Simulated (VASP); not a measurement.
## Ru: relaxation of the atoms with r2SCAN

Slab: Ru, a slab with vacuum.

```xyz
3
Lattice="2.7023 0.0000 0.0000 -1.3512 2.3403 0.0000 0.0000 0.0000 21.2660" Properties=species:S:1:pos:R:3 pbc="T T T"
Ru    0.0000    1.5602    8.5000
Ru    1.3512    0.7801   10.6330
Ru    0.0000    1.5602   12.7660
```

| Item | Value |
| --- | --- |
| Program | VASP 6.6.1 |
| Task | relaxation of the atoms |
| Functional | r2SCAN |
| Potentials or basis | VASP PAW PBE potentials, release 64 (Ru_pv) |
| Cutoff | 520 eV |
| k mesh | 12 × 12 × 1 |
| Occupations | gaussian, width 0.1 eV |
| Spin | no spin polarisation |
| Dipole correction | yes |
| Atoms held fixed (from 0) | [0] |
| Further INCAR settings | ALGO = Normal; EDIFF = 1e-07; IBRION = 2; EDIFFG = -0.03; NSW = 90 |

* Energy gained by relaxing: 21.9 meV/atom
* Ionic steps: 5
* Band gap on the k mesh: zero (band 21 reaches 1.68 eV, above the bottom of band 22 at -0.58 eV)

The path:
```tsv
step	energy change (eV)	largest force on free atoms (eV/Å)	pressure (GPa)
1	0.0000	0.9179	-4.57
2	-0.0304	0.4416	-3.86
3	-0.0384	0.7551	-3.21
4	-0.0596	0.3636	-2.74
5	-0.0656	0.0165	-2.27
```

Final structure:
```cif
data_structure
_symmetry_space_group_name_H-M 'P 1'
_symmetry_Int_Tables_number 1
_cell_length_a 2.7023
_cell_length_b 2.7023
_cell_length_c 21.2660
_cell_angle_alpha 90.000
_cell_angle_beta 90.000
_cell_angle_gamma 120.000
_cell_volume 134.49
loop_
_atom_site_label
_atom_site_type_symbol
_atom_site_fract_x
_atom_site_fract_y
_atom_site_fract_z
_atom_site_occupancy
Ru1 Ru 0.33333 0.66667 0.39970 1
Ru2 Ru 0.66667 0.33333 0.49675 1
Ru3 Ru 0.33333 0.66667 0.59387 1
```

Levels at points of the mesh, in eV from the Fermi level:
| k point | band 18 | band 19 | band 20 | band 21 | band 22 | band 23 | band 24 | band 25 |
| --- | --- | --- | --- | --- | --- | --- | --- | --- |
| (0.00, 0.00, 0.00) | -2.50 | -2.13 | -2.13 | -0.91 | -0.91 | -0.47 | 0.52 | 0.52 |
| (0.50, 0.00, 0.00) | -0.84 | -0.26 | 0.45 | 1.17 | 1.17 | 1.90 | 1.92 | 3.09 |

Run time: 6.7 min on 1 × NVIDIA H100 80GB with 1 thread of Intel(R) Xeon(R) Platinum 8481C CPU @ 2.70GHz (Sapphire Rapids) (shared host), peak memory 1.2 GiB.

Caveat: the PAW data sets were made with another functional, which shifts forces and pressure a little.
